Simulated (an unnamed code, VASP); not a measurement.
**Li2S in two plane-wave programs**

One calculation is typed for both programs; each brings its own data sets. How far apart do they land? The structure shown is the end of the unnamed-code relaxation below.

Method: plane waves, with VASP 6.6.1 beside it; HSE06, in the unnamed code.

## (1) The starting structure

The structure is cubic, space group Fm-3m (No. 225). The conventional cell has a = 5.672 Å, b = 5.672 Å, c = 5.672 Å, α = 90.00°, β = 90.00°, γ = 90.00°. Li has 4 S at 2.46 Å nearest. Nearest to S lie 8 Li at 2.46 Å. Farther neighbours and most contacts between anions are not listed.

## (2) the unnamed code: relaxation, HSE06

The unnamed code runs on its default PAW (the set named soft_2) files.

This run makes the geometry at which the two programs are then compared.

The input, input.yaml:

```yaml
crystal:
  lattice:
    - [0.0, 2.854, 2.854]
    - [2.854, 0.0, 2.854]
    - [2.854, 2.854, 0.0]
  atoms:
    - { symbol: Li, position: [0.25, 0.25, 0.25] }
    - { symbol: Li, position: [0.75, 0.75, 0.75] }
    - { symbol: S, position: [0.0, 0.0, 0.0] }
kpoints:
  mp_grid: { grid: [6, 6, 6] }
hamiltonian:
  xc: hse06
scf:
  occupations: { method: gaussian, width: 0.02 }
output:
  forces: true
  stress: true
  eigenvalues: true
relax:
  adjacent_minimum: "off"
  f_tol: 0.005
  max_steps: 15
  cell: { stress_tol: 0.03 }
```

Command:

```
dft run input.yaml --threads 4 --pin off --max-ram 8192MiB --backend cpu --events-out ev --progress --plain --runs-dir out
```

Numbers of over 12 decimals in the logs are rounded to 6 here.

What it wrote:

```text
Engine: dft, aarch64-unknown-linux-gnu
Pseudopotentials: kind: paw
Pseudopotential: Li, paw, valence charge 3, recommended cutoff 420 eV (normal), Li.paw
Pseudopotential: S, paw, valence charge 6, recommended cutoff 420 eV (normal), S.paw
Functional definition: HSE06
  parameter a = 0.25
  parameter omega = 0.11/bohr
  exchange = pbe_x - a*pbe_x_sr(omega) + a*exact_x_sr(omega)
  correlation = pbe_c
Crystal: 3 atoms, lattice volume = 46.493 Å³
Basis set: ecut = 420 eV, 893 PW (Γ), exchange–correlation on 54×54×54 points (8 copies of the dense FFT grid, shifted against one another)
Bands: 10, of which v1, the nominal top of the filled ones, is band 6 counted from 1 (5 counted from 0)
Symmetry: 48 space group operations
Space group: Fm-3m (ITA 225), of the structure as read, at distance tolerance 3.6e-5 Å
k-points: 16 of 216
Non-local potential: Li, projectors of the file, l = 0: 3, l = 1: 2, l = 2: 1
Non-local potential: S, projectors of the file, l = 0: 2, l = 1: 2, l = 2: 2
PAW form: soft (Blöchl's): semilocal exchange-correlation on the pseudo side does not see the compensation charge
PAW frozen core: S, regenerated for the run's functional, and the local potential with it (the file was generated under x = pbe(κ = 0.804, μ = 0.219515), c = pbe(β = 0.066725))
PAW one-centre angular grid: Li, 110 points (default); XC on 96 Gauss nodes
PAW one-centre angular grid: S, 110 points (default); XC on 64 Gauss nodes
Initial density: superposition of atomic densities (neutral atoms: chi_scale 0, normalization atom), corrected by the library's trained network
Initial wavefunctions: pseudopotential atomic-orbital guess
Functional: x = pbe(κ = 0.804, μ = 0.219515), c = pbe(β = 0.066725), warm-up for x = pbe(κ = 0.804, μ = 0.219515) + 0.25 (exact − pbe) at short range (hse, ω = 0.207870 Å⁻¹), c = pbe(β = 0.066725); HSE06 as pw.x's `hse` composes it (authors' and Libxc's form: `xc: wpbeh`)
SCF iter   1: F=—  HF=-1315.504145 eV  |F-HF|=—  |Δ(HF+E_count)|=         —  Δρ=5.01e-4  dr2=1.59e-4  ethr=1.77e-3  ⟨swp⟩=2.1  Hψ=1154  notcnv=0
preconditioner: auto → none  [insulator: Δε(μ)=3.385 eV  Ē_g=10.891 eV  σ=0.020 eV  W_gap=1.00  n_scr=8 (ndim 8)  ℏωp=15.4 eV  f_vac=0.002  D(μ)=0.00/eV (n_scr^D=0)]
iter 2 solved again at ethr=2.38e-8 eV; its pass at ethr=1.32e-6 eV (dr2=2.85e-6 eV) is discarded
SCF iter   2: F=-1315.504148 eV  HF=-1315.504121 eV  |F-HF|=2.74e-5  |Δ(HF+E_count)|=   2.44e-5  Δρ=1.14e-4  dr2=2.79e-6  ethr=2.38e-8  ⟨swp⟩=2.6  Hψ=710  notcnv=0  defer=2
SCF 1 stopped early in 2 iterations: F = -1315.504148 eV  dr2 = 2.79e-6
  greatest PAW one-centre occupation: 1.000 electrons in one spin orbital (limit 2), on the Li atom at site 1 (counted from 0), in its partial waves of l = 0
Initial density: handed on by an earlier stage of this run
Initial wavefunctions: those handed on with the density
Functional: x = pbe(κ = 0.804, μ = 0.219515) + 0.25 (exact − pbe) at short range (hse, ω = 0.207870 Å⁻¹), c = pbe(β = 0.066725); HSE06 as pw.x's `hse` composes it (authors' and Libxc's form: `xc: wpbeh`)
Exchange kernel: α = 0.2500, screened, ω = 0.2079 Å⁻¹, Wigner–Seitz truncation, v(0) = 1046.6709 eV·Å³, q-mesh 6×6×6, nearest image of the exchange supercell L = 24.22 Å, pair-density grid 15×15×15, without the augmentation charges, whose exchange is taken in its separable form by FFT convolution over the k-point mesh (sized by the pseudopotential files, 24×24×24 at the most), smooth part of the exact exchange by density-matrix convolution
Frozen-core exchange: fock
SCF iter   1: F=—  HF=-1316.368006 eV  |F-HF|=—  |Δ(HF+E_count)|=         —  Δρ=2.47e-3  dr2=1.83e-3  ethr=2.32e-7  ⟨swp⟩=8.0  Hψ=886  notcnv=0
preconditioner: auto → none  [insulator: Δε(μ)=4.312 eV  Ē_g=12.449 eV  σ=0.020 eV  W_gap=1.00  n_scr=8 (ndim 8)  ℏωp=15.4 eV  f_vac=0.002  D(μ)=0.00/eV (n_scr^D=0)]
SCF iter   2: F=—  HF=-1316.367473 eV  |F-HF|=—  |Δ(HF+E_count)|=   5.33e-4  Δρ=1.16e-3  dr2=5.34e-4  ethr=2.32e-7  ⟨swp⟩=4.0  Hψ=384  notcnv=0
SCF iter   3: F=—  HF=-1316.367362 eV  |F-HF|=—  |Δ(HF+E_count)|=   1.12e-4  Δρ=3.96e-5  dr2=1.45e-4  ethr=2.32e-7  ⟨swp⟩=3.1  Hψ=353  notcnv=0
SCF iter   4: F=—  HF=-1316.368914 eV  |F-HF|=—  |Δ(HF+E_count)|=   1.55e-3  Δρ=2.08e-4  dr2=2.12e-5  ethr=8.02e-9  ⟨swp⟩=4.9  Hψ=507  notcnv=0
SCF iter   5: F=—  HF=-1316.368910 eV  |F-HF|=—  |Δ(HF+E_count)|=   4.52e-6  Δρ=3.55e-5  dr2=1.73e-6  ethr=8.02e-9  ⟨swp⟩=4.0  Hψ=418  notcnv=0
SCF iter   6: F=-1316.368921 eV  HF=-1316.368923 eV  |F-HF|=1.51e-6  |Δ(HF+E_count)|=   1.34e-5  Δρ=2.25e-5  dr2=3.44e-7  ethr=3.60e-9  ⟨swp⟩=4.0  Hψ=402  notcnv=0
SCF 2 stopped early in 6 iterations: F = -1316.368921 eV  dr2 = 3.44e-7
  greatest PAW one-centre occupation: 0.999 electrons in one spin orbital (limit 2), on the Li atom at site 1 (counted from 0), in its partial waves of l = 0
[...]
Frozen-core exchange: fock
SCF iter   1: F=—  HF=-1316.371076 eV  |F-HF|=—  |Δ(HF+E_count)|=         —  Δρ=2.11e-5  dr2=2.36e-7  ethr=5.96e-8  ⟨swp⟩=4.3  Hψ=467  notcnv=0
preconditioner: auto → none  [insulator: Δε(μ)=4.329 eV  Ē_g=12.552 eV  σ=0.020 eV  W_gap=1.00  n_scr=8 (ndim 8)  ℏωp=15.5 eV  f_vac=0.003  D(μ)=0.00/eV (n_scr^D=0)]
[...]
SCF 9 converged in 5 iterations: F = -1316.371076 eV  dr2 = 4.99e-12
[...]
Frozen-core exchange: fock
iter 1 solved again at ethr=3.35e-11 eV; its pass at ethr=1.00e-1 eV (dr2=4.02e-9 eV) is discarded
SCF iter   1: F=—  HF=-1316.371028 eV  |F-HF|=—  |Δ(HF+E_count)|=         —  Δρ=9.41e-6  dr2=4.81e-9  ethr=3.35e-11  ⟨swp⟩=16.5  Hψ=1498  notcnv=4
preconditioner: auto → none  [insulator: Δε(μ)=4.544 eV  Ē_g=12.917 eV  σ=0.020 eV  W_gap=1.00  n_scr=8 (ndim 8)  ℏωp=15.5 eV  f_vac=0.003  D(μ)=0.00/eV (n_scr^D=0)]
SCF iter   2: F=—  HF=-1316.371028 eV  |F-HF|=—  |Δ(HF+E_count)|=   1.93e-8  Δρ=4.79e-6  dr2=1.63e-9  ethr=3.35e-11  ⟨swp⟩=3.0  Hψ=307  notcnv=0
iter 3 solved again at ethr=1.00e-12 eV; its pass at ethr=9.97e-12 eV (dr2=2.41e-11 eV) is discarded
SCF iter   3: F=—  HF=-1316.371028 eV  |F-HF|=—  |Δ(HF+E_count)|=   7.91e-9  Δρ=4.51e-7  dr2=7.60e-10  ethr=1.00e-12  ⟨swp⟩=2.0  Hψ=608  notcnv=0
SCF iter   4: F=—  HF=-1316.371028 eV  |F-HF|=—  |Δ(HF+E_count)|=   8.04e-8  Δρ=1.22e-6  dr2=1.99e-10  ethr=1.00e-12  ⟨swp⟩=5.7  Hψ=577  notcnv=0
SCF iter   5: F=-1316.371028 eV  HF=-1316.371028 eV  |F-HF|=4.84e-11  |Δ(HF+E_count)|=   1.10e-9  Δρ=3.66e-7  dr2=3.73e-11  ethr=1.00e-12  ⟨swp⟩=4.0  Hψ=345  notcnv=0
SCF 11 stopped early in 5 iterations: F = -1316.371028 eV  dr2 = 3.73e-11
hybrid outer 1: dexx = +8.606e-8 eV, tail = 2.86e-10 eV
Exchange kernel: α = 0.2500, screened, ω = 0.2079 Å⁻¹, Wigner–Seitz truncation, v(0) = 1046.6456 eV·Å³, q-mesh 6×6×6, nearest image of the exchange supercell L = 24.07 Å, pair-density grid 15×15×15, without the augmentation charges, whose exchange is taken in its separable form by FFT convolution over the k-point mesh (sized by the pseudopotential files, 24×24×24 at the most), smooth part of the exact exchange by density-matrix convolution
Frozen-core exchange: fock
SCF iter   1: F=—  HF=-1316.371028 eV  |F-HF|=—  |Δ(HF+E_count)|=         —  Δρ=1.42e-7  dr2=3.14e-12  ethr=1.19e-11  ⟨swp⟩=11.0  Hψ=766  notcnv=0
preconditioner: auto → none  [insulator: Δε(μ)=4.329 eV  Ē_g=12.562 eV  σ=0.020 eV  W_gap=1.00  n_scr=8 (ndim 8)  ℏωp=15.5 eV  f_vac=0.003  D(μ)=0.00/eV (n_scr^D=0)]
SCF iter   2: F=-1316.371028 eV  HF=-1316.371028 eV  |F-HF|=0.00e0  |Δ(HF+E_count)|=  1.05e-11  Δρ=2.48e-8  dr2=3.05e-13  ethr=1.00e-12  ⟨swp⟩=2.0  Hψ=256  notcnv=0
SCF 12 converged in 2 iterations: F = -1316.371028 eV  dr2 = 3.05e-13
  Residual-converged pass: ⟨swp⟩=4.0  Hψ=405  notcnv=0  max |occ|·‖R‖ = 9.8e-9 eV (tolerance 1.0e-8 eV)  dr2=3.15e-13  dr2_onsite=7.56e-15  max |Δocc| = 0.0e0
hybrid outer 2: dexx = +4.462e-12 eV, tail = 6.80e-13 eV, Δε = 6.94e-6 eV (about 4.29e-7 eV left of the loop's levels)
relax step   4: F+E_penalty+E_count = -1316.37102819 eV  Δ(F+E_penalty+E_count) = +4.773e-5 eV  max|allowed force component| = 4.549e-17 eV/Å  Δτ_max = 0.0000 Å  P = +0.008 GPa  Ω = 45.628 Å³  stress off target by 8.16e-3 GPa  SCF on the basis re-selected at this cell (its energy is not comparable with the rows above)  (7 SCF iters)
basis re-selected at this cell: Δ(F+E_penalty+E_count) = +4.773e-5 eV, ΔP = +0.001 GPa vs the last step (what re-selecting the basis moved, of the pressure what is left beyond the Pulay correction that the steps carried, after the strain that the cell walked since its last selection, with what the two solves' SCF thresholds leave and, on support functions, any second-order correction that the steps lacked; it is no m [...]
hybrid SCF converged: 2 outer / 7 inner (+0 warm-up), last move |dexx| = 4.46e-12 eV, tail = 6.80e-13 eV
Stability not checked: this state was not tested for a lower state beside it, because the functional holds exact exchange (a hybrid, or Hartree-Fock), whose exchange loop this test does not read (fock_operator; see scf.lower_state_search)
Free energy (F): -1316.371028 eV
Frozen-core exchange: fock
Harris-Foulkes:  -1316.371028 eV  (|F-HF|=0.00e0)
Internal energy: -1316.371028 eV  (E = F + TS)
E sigma→0 (E₀):  -1316.371028 eV
Fermi energy:    3.886219 eV
--- Per-component energies (eV) ---
  E_band       = -200.170024
  E_kinetic    = 152.908891
  E_local      = -366.488085  (includes V_loc(G=0)·N_el)
  E_nonlocal   = -38.192284
  E_hartree    = 111.535973
  E_xc         = -97.155435
  E_vxc        = -94.735601  (∫ρ·V_xc dr)
  E_exx        = -34.407019  (= α·E_x^exact, valence–valence)
  E_paw        = -632.041866  (= ΣΔE_a)
  E_vpaw       = -7.920872  (= ΣTr[D̂ρ^β])
  E_aug_tail   = 0.000027  (compensation charges beyond the density's cutoff)
  E_ewald      = -412.437881
  E_core_change = -0.093348  (= ΣΔE_core)
  E_smearing   = -0.000000  (= −TS)
  E_closure    = 0.000000  (closes the sum)
  Σ components = -1316.371028   (vs F -1316.371028, Δ=0.00e0)
--- Forces (eV/Å), atoms counted from 1 ---
  atom   1  Li     0.00000000     0.00000000     0.00000000
  atom   2  Li    -0.00000000    -0.00000000    -0.00000000
  atom   3  S      0.00000000    -0.00000000    -0.00000000
  max |Σ_I F_I| component: 4.63e-18 eV/Å
--- Stress (GPa, compression-positive) ---
        0.008156      -0.000000      -0.000000
        0.000000       0.008156      -0.000000
       -0.000000      -0.000000       0.008156
  P = ⅓ Tr σ = 0.0082 GPa (0.082 kbar)
--- Band table (eV; the first three rows and the last of 16) ---
  k-point 0: bands = ["-45.3913", "-45.3451", "-10.4919", "1.7216", "1.7216", "1.7216", "7.1168", "9.1211", "9.1211", "9.1211"]
  k-point 1: bands = ["-45.3880", "-45.3478", "-10.3782", "0.6909", "1.5621", "1.5621", "7.8092", "9.5171", "9.5171", "9.7700"]
  k-point 2: bands = ["-45.3789", "-45.3557", "-10.1270", "-0.8318", "1.2845", "1.2845", "8.6593", "9.6493", "9.6493", "10.9617"]
  k-point 15: bands = ["-45.3705", "-45.3626", "-9.8290", "-0.5160", "-0.1067", "-0.0882", "7.4087", "10.8974", "11.4097", "13.1947"]
--- Relaxed structure (3 steps of the walk, 3 accepted, 1 SCFs on fresh bases) ---
  F+E_penalty+E_count = -1316.37102819 eV   max|allowed force component| = 4.549e-17 eV/Å   (the final SCF, on the basis selected at the relaxed cell)
  cell:  # Å, volume = 45.6276 Å³
    - [0, 2.836172, 2.836172]
    - [2.836172, 0, 2.836172]
    - [2.836172, 2.836172, 0]
  atoms:
    - { symbol: Li, position: [0.250000, 0.250000, 0.250000] }
    - { symbol: Li, position: [0.750000, 0.750000, 0.750000] }
    - { symbol: S, position: [0, 0, 0] }
```

Run time: 24 s. Hardware: 4 threads of Arm Neoverse V1, shared host; peak memory 1 GiB.

(Continued in part 2 of 2.)

[Lines on the potential files, build, host, timing and source positions are cut from VASP's logs without a mark.]

[Logs are printed without paths, hosts, clocks, repeated set-up lines and the standing remarks that a program may print on its own settings, such as how far it seeks lower states.]

[Hosts, paths, dates, database ids (printed as entryN), source tags and the programs' standing remarks are cut or masked in the printed files.]

[VASP runs that did not converge can be left out without a line of their own.]
